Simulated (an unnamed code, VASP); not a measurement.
## InS: VASP beside the unnamed code

One calculation is typed for both programs; each brings its own data sets. How far apart do they land? Of the first pair: The structure shown is the start of the unnamed-code relaxation below; VASP solves that cell, so the two are compared at the walk's first step.

Calculated with the unnamed code; plane waves, with VASP 6.6.1 beside it; PBE.

**1. Starting point**

The cell holds 2 atoms: 1 In and 1 S. Its edges and angles: a = 6.653 Å, b = 3.841 Å, c = 25.566 Å, α = 90.0°, β = 90.0°, γ = 30.0°. Vacuum lies along c. The height across the vacuum is the one that the program set for its solve, not the one typed.

**2. The unnamed code: relaxation, PBE**

The unnamed code runs on its default PAW (the set named soft_2) files.

The two programs are compared at the cell with which this relaxation starts, whose forces are those of its first step.

Input file input.yaml:

```yaml
crystal:
  lattice:
    - [6.65335585, 0.0, 0.0]
    - [3.32667793, 1.9206584, 0.0]
    - [0.0, 0.0, 16.93115]
  atoms:
    - { symbol: In, position: [0.0, 0.0, 0.52608124] }
    - { symbol: S, position: [0.66666667, 0.0, 0.47391876] }
  periodic: [true, true, false]
kpoints:
  mp_grid: { grid: [14, 14, 1] }
scf:
  occupations: { method: fermi_dirac, width: 0.05 }
hamiltonian:
  xc: pbe
  pseudopotentials: { kind: paw }
output:
  forces: true
  stress: true
relax:
  f_tol: 0.02
  max_steps: 50
  cell: {}
```

On the command line:

```console
$ dft run input.yaml --threads 4 --pin off --max-ram 8192MiB --backend cpu --events-out ev --progress --plain --runs-dir out
```

Numbers of over 12 decimals in the logs are rounded to 6 here.

Output:

```text
Warning: crystal.periodic: the lattice vector that does not repeat stood 0.000° off the slab's normal, 16.931 Å along it as the deck builds it. The run solves the slab on a vector along the normal, 25.566 Å long, with every atom where it was (on the deck's vector they left 16.05 Å outside them, and the widest stretch free of ions among them is 0.88 Å). A fractional position that the run reports is one of the run's ce [...]
crystal.periodic: the lattice vector that does not repeat stood 0.000° off the slab's normal, 16.931 Å along it as the deck builds it. The run solves the slab on a vector along the normal, 25.566 Å long, with every atom where it was (on the deck's vector they left 16.05 Å outside them, and the widest stretch free of ions among them is 0.88 Å). A fractional position that the run reports is one of the run's cell, which [...]
Engine: dft, x86_64-unknown-linux-gnu
Pseudopotentials: kind: paw
Pseudopotential: In, paw, valence charge 13, recommended cutoff 420 eV (normal), In.paw
Pseudopotential: S, paw, valence charge 6, recommended cutoff 420 eV (normal), S.paw
Functional definition: PBE
  parameter kappa = 0.804
  parameter beta = 0.066725
  exchange = pbe_x(kappa = kappa, mu = beta*pi^2/3)
  correlation = pbe_c(beta = beta)
Crystal: 2 atoms, lattice volume = 326.708 Å³
Basis set: ecut = 420 eV, 6373 PW (Γ), exchange–correlation on 90×54×360 points (8 copies of the dense FFT grid, shifted against one another)
Bands: 14, of which v1, the nominal top of the filled ones, is band 10 counted from 1 (9 counted from 0)
Symmetry: 6 space group operations
Space group: P3m1 (ITA 156), of the structure as read, at distance tolerance 6.9e-5 Å
k-points: 24 of 196 (time reversal used)
Non-local potential: In, projectors of the file, l = 0: 2, l = 1: 2, l = 2: 2, l = 3: 2
Non-local potential: S, projectors of the file, l = 0: 2, l = 1: 2, l = 2: 2
PAW form: soft (Blöchl's): semilocal exchange-correlation on the pseudo side does not see the compensation charge
PAW one-centre angular grid: In, 590 points (default); XC on 64 Gauss nodes
PAW one-centre angular grid: S, 110 points (default); XC on 64 Gauss nodes
Initial density: superposition of atomic densities (neutral atoms: chi_scale 0, normalization atom), corrected by the library's trained network
Initial wavefunctions: pseudopotential atomic-orbital guess
Functional: x = pbe(κ = 0.804, μ = 0.219515), c = pbe(β = 0.066725)
SCF iter   1: F=—  HF=-6499.443264 eV  |F-HF|=—  |Δ(HF+E_count)|=         —  Δρ=1.93e-3  dr2=3.26e-2  ethr=1.77e-3  ⟨swp⟩=10.1  Hψ=3022  notcnv=0
preconditioner: auto → LDOS  [metal: Δε(μ)=0.031 eV  Ē_g=14.872 eV  σ=0.050 eV  W_gap=0.15  n_scr=12 (ndim 8)  ℏωp=9.0 eV  f_vac=0.785  D(μ)=5.50/eV (n_scr^D=14)  β→1.0]
SCF iter   2: F=—  HF=-6499.447503 eV  |F-HF|=—  |Δ(HF+E_count)|=   4.24e-3  Δρ=1.60e-3  dr2=2.16e-2  ethr=1.72e-4  ⟨swp⟩=4.9  Hψ=1121  notcnv=0
SCF iter   3: F=—  HF=-6499.445657 eV  |F-HF|=—  |Δ(HF+E_count)|=   1.85e-3  Δρ=9.96e-4  dr2=1.21e-2  ethr=1.14e-4  ⟨swp⟩=2.9  Hψ=735  notcnv=0
[...]
relax step   4: F+E_penalty+E_count = -6499.92000555 eV  Δ(F+E_penalty+E_count) = -6.879e-3 eV  max|allowed force component| = 6.867e-2 eV/Å  Δτ_max = 0.0084 Å  P = +0.163 N/m  Ω = 355.829 Å³  energy of the carried Pulay correction = -1.109e-3 eV  fix = [c, alpha, beta]  reactions: c +0.000 N/m  (9 SCF iters, dr2 threshold 2.00e-7 eV, accepted)
[...]
relax step   5: F+E_penalty+E_count = -6499.92369413 eV  Δ(F+E_penalty+E_count) = -3.689e-3 eV  max|allowed force component| = 7.139e-2 eV/Å  Δτ_max = 0.0196 Å  P = -0.047 N/m  Ω = 365.235 Å³  energy of the carried Pulay correction = -1.448e-3 eV  fix = [c, alpha, beta]  reactions: c -0.000 N/m  (9 SCF iters, dr2 threshold 2.00e-7 eV, accepted)
[...]
relax step   6: F+E_penalty+E_count = -6499.92460284 eV  Δ(F+E_penalty+E_count) = -9.087e-4 eV  max|allowed force component| = 4.735e-3 eV/Å  Δτ_max = 0.0161 Å  P = +0.039 N/m  Ω = 368.278 Å³  energy of the carried Pulay correction = -1.555e-3 eV  fix = [c, alpha, beta]  reactions: c +0.000 N/m  (8 SCF iters, dr2 threshold 2.00e-7 eV, accepted)
[...]
relax step   7: F+E_penalty+E_count = -6499.92567283 eV  Δ(F+E_penalty+E_count) = -1.070e-3 eV  max|allowed force component| = 4.042e-3 eV/Å  Δτ_max = 0.0000 Å  P = +0.032 N/m  Ω = 368.278 Å³  fix = [c, alpha, beta]  reactions: c +0.000 N/m  stress off target by 3.18e-2 N/m on what of the cell is left free  SCF on the basis re-selected at this cell (its energy is not comparable with the rows above)  (10 SCF iters)
basis re-selected at this cell: Δ(F+E_penalty+E_count) = -1.070e-3 eV, ΔP = -0.007 N/m vs the last step (what re-selecting the basis moved, of the pressure what is left beyond the Pulay correction that the steps carried, after the strain that the cell walked since its last selection, with what the two solves' SCF thresholds leave and, on support functions, any second-order correction that the steps lacked; it is no measure of the basis error at this ecutwfc). The dense FFT grid was sized anew with the basis: this SCF ran on 48×30×180 points, the steps before it on 45×27×180, so part of this shift can come from that change (see relax.cell in the input reference). [rest of the remark cut]
SCF converged after 10 iterations
Free energy (F): -6499.925673 eV
Harris-Foulkes:  -6499.925673 eV  (|F-HF|=2.18e-11)
Internal energy: -6499.874280 eV  (E = F + TS)
E sigma→0 (E₀):  -6499.899976 eV
Entropy (-TS):   -0.051393 eV (-25.697 meV/atom)
Fermi energy:    -4.690603 eV
--- Per-component energies (eV) ---
  E_band       = -281.052310
  E_kinetic    = 346.545554
  E_local      = -14008.437635  (includes V_loc(G=0)·N_el)
  E_nonlocal   = 395.820585
  E_hartree    = 6737.898660
  E_xc         = -310.897050
  E_vxc        = -184.423095  (∫ρ·V_xc dr)
  E_paw        = -4754.024878  (= ΣΔE_a)
  E_vpaw       = -306.355003  (= ΣTr[D̂ρ^β])
  E_aug_tail   = 0.000027  (compensation charges beyond the density's cutoff)
  E_ewald      = 5093.220457
  E_smearing   = -0.051393  (= −TS)
  E_closure    = -0.000000  (closes the sum)
  Σ components = -6499.925673   (vs F -6499.925673, Δ=0.00e0)
--- Forces (eV/Å), atoms counted from 1 ---
  atom   1  In    -0.00000000     0.00000000     0.00404130
  atom   2  S     -0.00000000    -0.00000000    -0.00404178
  max |Σ_I F_I| component: 4.75e-7 eV/Å
--- 2D stress c σ (N/m, compression-positive) ---
        0.031837      -0.000000      -0.000000
       -0.000000       0.031837       0.000000
       -0.000000       0.000000       0.000000
  P = ½ c Tr σ = 0.0318 N/m
--- Relaxed structure (6 steps of the walk, 6 accepted, 1 SCFs on fresh bases) ---
  F+E_penalty+E_count = -6499.92567283 eV   max|allowed force component| = 4.042e-3 eV/Å   (the final SCF, on the basis selected at the relaxed cell)
  cell:  # Å, volume = 368.2782 Å³
    - [7.063973, -9.194728396422694e-9, 0]
    - [3.531987, 2.039193, 0]
    - [0, 0, 25.566342]
  atoms:
    - { symbol: In, position: [-3.868311222771311e-17, 0, 0.352322] }
    - { symbol: S, position: [0.666667, 0, 0.309922] }
```

The job ended after 36 s (4 threads of Intel Xeon Platinum 8259CL at 2.50GHz (Skylake/Cascade Lake), shared host; peak memory 0.76 GiB).

In the SCF lines HF is the Harris–Foulkes energy and dr2 the Hartree energy of the density residual, in eV; the loop may stop once dr2 is under the threshold and the program's other checks hold. Hψ counts applications of the Hamiltonian.

**3. VASP: single point, PBE, start cell, pair 1**

The same cell, functional, mesh and smearing now go to VASP, with its own data sets.

Lines of VASP's logs that name or quote its potential files are left out.

Input file INCAR:

```
SYSTEM = InS
PREC = Accurate
ENCUT = 400
EDIFF = 1E-06
NELM = 120
ISMEAR = -1
SIGMA = 0.05
LREAL = .FALSE.
ALGO = Normal
GGA = PE
NBANDS = 15
LORBIT = 11
LWAVE = .FALSE.
LCHARG = .FALSE.
ISIF = 2
LDIPOL = .TRUE.
IDIPOL = 3
DIPOL = 0.5 0.5 0.331
LVHAR = .TRUE.
LASPH = .TRUE.
GGA_COMPAT = .FALSE.
NELMDL = -8
```

Input file POSCAR:

```
InS
1.0
    6.6533560000      0.0000000000      0.0000000000
    3.3266780000      1.9206580000      0.0000000000
    0.0000000000      0.0000000000     25.5663420000
In S
1 1
Direct
    0.0000000000      0.0000000000      0.3483939939
    0.6666667168      0.0000000000      0.3138497482
```

Input file KPOINTS:

```
Automatic mesh
0
Gamma
14 14 1
0 0 0
```

PAW data sets: In_d and S (PBE family, release 64).

On the command line:

```console
$ mpirun -np 1 vasp_std
```

Output:

```text
[banner, memory and clock lines left out]
running    1 mpi-ranks, on    1 nodes
 distrk:  each k-point on    1 cores,    1 groups
 distr:  one band on    1 cores,    1 groups

 POSCAR found type information on POSCAR InS
 POSCAR found :  2 types and       2 ions
 LDA part: xc-table for (Slater+PW92), standard interpolation
 POSCAR, INCAR and KPOINTS ok, starting setup
 FFT: planning ... GRIDC
 FFT: planning ... GRID_SOFT
 FFT: planning ... GRID
 WAVECAR not read
 entering main loop
       N       E                     dE             d eps       ncg     rms          rms(c)
DAV:   1     0.115994130698E+03    0.11599E+03   -0.63886E+03   856   0.718E+02
DAV:   2     0.796753188539E+01   -0.10803E+03   -0.10630E+03   846   0.215E+02
DAV:   3    -0.634773358265E+01   -0.14315E+02   -0.14187E+02   955   0.811E+01
DAV:   4    -0.671790683350E+01   -0.37017E+00   -0.36553E+00  1008   0.161E+01
DAV:   5    -0.672671908183E+01   -0.88122E-02   -0.88092E-02  1088   0.217E+00
DAV:   6    -0.672699709403E+01   -0.27801E-03   -0.27797E-03  1043   0.311E-01
DAV:   7    -0.672700173173E+01   -0.46377E-05   -0.46374E-05  1088   0.453E-02
DAV:   8    -0.672700185320E+01   -0.12147E-06   -0.12187E-06   889   0.670E-03    0.103E+01
DAV:   9    -0.622097377919E+01    0.50603E+00   -0.12164E+00  1137   0.180E+01    0.620E+00
DAV:  10    -0.621904270568E+01    0.19311E-02   -0.43953E-01   986   0.575E+00    0.989E-01
DAV:  11    -0.620894091924E+01    0.10102E-01   -0.72439E-02  1121   0.369E+00    0.101E+00
DAV:  12    -0.620925391840E+01   -0.31300E-03   -0.63153E-03  1007   0.658E-01    0.300E-01
DAV:  13    -0.620927994480E+01   -0.26026E-04   -0.95651E-04  1213   0.391E-01    0.180E-01
DAV:  14    -0.620926803870E+01    0.11906E-04   -0.42469E-04  1192   0.276E-01    0.693E-02
[...]
DAV:  19    -0.620941926721E+01   -0.99210E-04   -0.27646E-05   867   0.183E-02    0.892E-03
DAV:  20    -0.620943083331E+01   -0.11566E-04   -0.68228E-07   801   0.453E-03    0.728E-03
DAV:  21    -0.620945176162E+01   -0.20928E-04   -0.78497E-07   752   0.345E-03    0.273E-03
DAV:  22    -0.620946345364E+01   -0.11692E-04   -0.27119E-07   780   0.213E-03    0.168E-03
DAV:  23    -0.620947398481E+01   -0.10531E-04   -0.24648E-07   731   0.384E-03    0.106E-03
DAV:  24    -0.620947711242E+01   -0.31276E-05   -0.72846E-08   794   0.136E-03    0.117E-03
DAV:  25    -0.620947819712E+01   -0.10847E-05   -0.14650E-08   766   0.675E-04    0.758E-04
DAV:  26    -0.620947914461E+01   -0.94750E-06   -0.25434E-08   731   0.101E-03
   1 F= -.62094791E+01 E0= -.61876755E+01  d E =-.436072E-01
```

Hardware: 1 MPI rank of Intel Xeon Platinum 8559C (Emerald Rapids), shared host.

OUTCAR, selected parts (step 3):

```text
ion  position               nearest neighbor table
   1  0.000  0.000  0.348-   2 2.39   2 2.39   2 2.39
   2  0.667  0.000  0.314-   1 2.39   1 2.39   1 2.39

  LATTYP: Found a hexagonal cell.
 ALAT       =     3.8413166582
 C/A-ratio  =     6.6556194854

 Subroutine GETGRP returns: Found  6 space group operations
 (whereof  6 operations were pure point group operations)

The static configuration has the point symmetry C_3v.

 Found     24 irreducible k-points:

   k-points           NKPTS =     24   k-points in BZ     NKDIM =     24   number of bands    NBANDS=     15

   dimension x,y,z NGX =    48 NGY =   28 NGZ =  168
   dimension x,y,z NGXF=    96 NGYF=   56 NGZF=  336

   ENCUT  =  400.0 eV  29.40 Ry    5.42 a.u.  10.85  6.26 41.69*2*pi/ulx,y,z

   NELECT =      19.0000    total number of electrons

 k-points in reciprocal lattice and weights: Automatic mesh
   0.00000000  0.00000000  0.00000000       0.005
   0.07142857 -0.00000000  0.00000000       0.031
   0.14285714  0.00000000  0.00000000       0.031
   0.21428571  0.00000000  0.00000000       0.031
   0.28571429 -0.00000000  0.00000000       0.031
   0.35714286 -0.00000000  0.00000000       0.031
   0.42857143  0.00000000  0.00000000       0.031
   0.50000000 -0.00000000  0.00000000       0.015
   0.00000000  0.07142857  0.00000000       0.031
[...]
0.00000000  0.28571429  0.00000000       0.031
  -0.07142857  0.28571429  0.00000000       0.031

 dipolmoment           0.000000      0.000000     -0.021703 electrons x Angstroem

 average (electrostatic) potential at core
       1-104.5945       2 -95.1385

 E-fermi :  -2.6520

 k-point     1 :       0.0000    0.0000    0.0000
  band No.  band energies     occupation
    ...
      6     -16.9731      2.00000
      7      -7.8945      2.00000
      8      -5.5104      2.00000
      9      -5.5104      2.00000
     10      -3.3606      2.00000
     11      -1.0626      0.00000
     12       1.2051      0.00000
     13       1.3169      0.00000
     14       1.6975      0.00000
     15       1.6975      0.00000

 k-point     2 :       0.0714   -0.0000    0.0000
  band No.  band energies     occupation
    ...
      6     -16.9180      2.00000
      7      -7.8845      2.00000
      8      -5.8302      2.00000
      9      -5.5818      2.00000
     10      -3.1918      1.99996
     11      -0.8787      0.00000
     12       1.2560      0.00000
     13       1.3386      0.00000
     14       1.5445      0.00000
     15       1.8335      0.00000

 k-point     3 :       0.1429    0.0000    0.0000
  band No.  band energies     occupation
    ...
      6     -16.7588      2.00000
      7      -7.9150      2.00000
      8      -6.4477      2.00000
      9      -5.7723      2.00000
     10      -2.9194      1.99054
     11      -0.4779      0.00000
     12       1.0591      0.00000
     13       1.4948      0.00000
     14       1.6199      0.00000
     15       2.0454      0.00000

  Total        5.2120103      5.2120079      1.8852358      0.0000000      0.0000000     -0.0000000
  in kB       25.5597412     25.5597295      9.2452119      0.0000000      0.0000000     -0.0000000
  external PRESSURE =      20.1215609 kB  Pullay stress =       0.0000000 kB

  energy-cutoff  :      400.00
  volume of cell :      326.71
      direct lattice vectors                 reciprocal lattice vectors
     6.653356000  0.000000000  0.000000000     0.150300089 -0.260327450  0.000000000
     3.326678000  1.920658000  0.000000000     0.000000000  0.520654901  0.000000000
     0.000000000  0.000000000 25.566342000     0.000000000  0.000000000  0.039113926

 POSITION                                       TOTAL-FORCE (eV/Angst)
 -----------------------------------------------------------------------------------
      0.00000      0.00000      8.90716         0.000000      0.000000      2.159837
      4.43557      0.00000      8.02399         0.000000      0.000000     -2.159837
 -----------------------------------------------------------------------------------
    total drift:                               -0.000150     -0.000002     -0.000617

  FREE ENERGIE OF THE ION-ELECTRON SYSTEM (eV)
  ---------------------------------------------------
  free  energy   TOTEN  =        -6.2094791446 eV

  energy  without entropy=       -6.1658719232  energy(sigma->0) =       -6.18767553

 vacuum level on the upper side and lower side of the slab         1.450         1.757

 total charge
# of ion       s       p       d       tot
------------------------------------------
    1        0.910   0.678   9.921  11.509
    2        1.353   2.432   0.000   3.785
--------------------------------------------------
tot          2.262   3.110   9.921  15.294

[... 3 further parts left out ...]
```

This run has no spin polarisation. Its electron count is odd, so without a moment it is a metal by construction.

**4. Differences**

Known differences besides the potentials themselves: the unnamed code cuts the interaction across the vacuum, VASP repeats the sheet with a dipole correction (LDIPOL); the cutoff is 420 eV in the unnamed code and 400 eV in VASP. Total energies have different zeros and are not compared.

Forces (eV/Å; atoms numbered as in POSCAR):

```csv
atom,"unnamed code x, y, z","VASP x, y, z"
In1,"0.000, 0.000, 2.155","0.000, 0.000, 2.160"
S2,"0.000, 0.000, -2.155","0.000, 0.000, -2.160"
```

The forces differ by 2.6 meV/Å r.m.s., which is 0.2 % of the r.m.s. force of 1.247 eV/Å (both taken over all components). Where the cell holds vacuum, a pressure given here is an average over it and none of the material.

**5. The unnamed code: relaxation, PBE**

This run makes the geometry at which the two programs are then compared.

The structure compared here is the end of the unnamed-code relaxation.

This is the run of step 2 again, met here at its other cell.

**6. VASP: single point, PBE, relaxed cell, pair 2**

The same cell, functional, mesh and smearing now go to VASP, with its own data sets.

INCAR is that of step 3.

Input file POSCAR:

```
InS
1.0
    7.0639730980     -0.0000000092      0.0000000000
    3.5319865517      2.0391933803      0.0000000000
    0.0000000000      0.0000000000     25.5663415465
In S
1 1
Direct
    0.0000000000      0.0000000000      0.3523218437
    0.6666666667      0.0000000000      0.3099219103
```

KPOINTS is that of step 3.

On the command line:

```console
$ mpirun -np 1 vasp_std
```

Output:

```text
[... set-up lines as in an earlier step ...]
 entering main loop
       N       E                     dE             d eps       ncg     rms          rms(c)
DAV:   1     0.110779915940E+03    0.11078E+03   -0.62092E+03   864   0.701E+02
DAV:   2     0.773921890936E+01   -0.10304E+03   -0.10116E+03   860   0.213E+02
DAV:   3    -0.687493439006E+01   -0.14614E+02   -0.14417E+02   984   0.782E+01
DAV:   4    -0.724334112295E+01   -0.36841E+00   -0.36307E+00  1000   0.159E+01
[...]
DAV:  24    -0.669116087468E+01   -0.40476E-05   -0.10045E-07   703   0.120E-03    0.318E-04
DAV:  25    -0.669116229325E+01   -0.14186E-05   -0.26982E-08   731   0.740E-04    0.296E-04
DAV:  26    -0.669116299279E+01   -0.69954E-06   -0.13857E-08   661   0.595E-04
   1 F= -.66911630E+01 E0= -.66654546E+01  d E =-.514168E-01
```

Hardware: 1 MPI rank of Intel Xeon Platinum 8559C (Emerald Rapids), shared host.

OUTCAR, selected parts (step 6):

```text
  Total        0.0002396      0.0002396     -0.0088806      0.0000000      0.0000000      0.0000000
  in kB        0.0010425      0.0010425     -0.0386347      0.0000000      0.0000000      0.0000000
  external PRESSURE =      -0.0121832 kB  Pullay stress =       0.0000000 kB

 POSITION                                       TOTAL-FORCE (eV/Angst)
 -----------------------------------------------------------------------------------
      0.00000      0.00000      9.00758         0.000000     -0.000000      0.008962
      4.70932     -0.00000      7.92357         0.000000      0.000000     -0.008962
 -----------------------------------------------------------------------------------
    total drift:                                0.000004     -0.000002     -0.000580

  FREE ENERGIE OF THE ION-ELECTRON SYSTEM (eV)
  ---------------------------------------------------
  free  energy   TOTEN  =        -6.6911629928 eV

  energy  without entropy=       -6.6397461572  energy(sigma->0) =       -6.66545458

[... 1 part as in an earlier step ...]

[... 2 further parts left out ...]
[key lines of the parts left out:]
E-fermi :  -3.2908
```

**7. Differences**

The largest component of a force difference here is 5 meV/Å. Where the cell holds vacuum, a pressure given here is an average over it and none of the material.

**8. What came out**

```
r.m.s. force difference (single point, PBE, start cell, pair 1)   : 0.21 % of the r.m.s. force
r.m.s. force difference (single point, PBE, relaxed cell, pair 2) : 2.8 meV/Å
```

What this shows: The r.m.s. force difference is 2.8 meV/Å (single point, PBE, relaxed cell, pair 2), within the 12 meV/Å picked in this series as the mark of a large difference. Such differences can come from data sets, numerical settings and the points named under the comparisons, not from the functional's error against experiment.

[Lines on the potential files, build, host, timing and source positions are cut from VASP's logs without a mark.]

[Logs are printed without paths, hosts, clocks, repeated set-up lines and the standing remarks that a program may print on its own settings, such as how far it seeks lower states.]

[Hosts, paths, dates, database ids (printed as entryN), source tags and the programs' standing remarks are cut or masked in the printed files.]

[VASP runs that did not converge can be left out without a line of their own.]
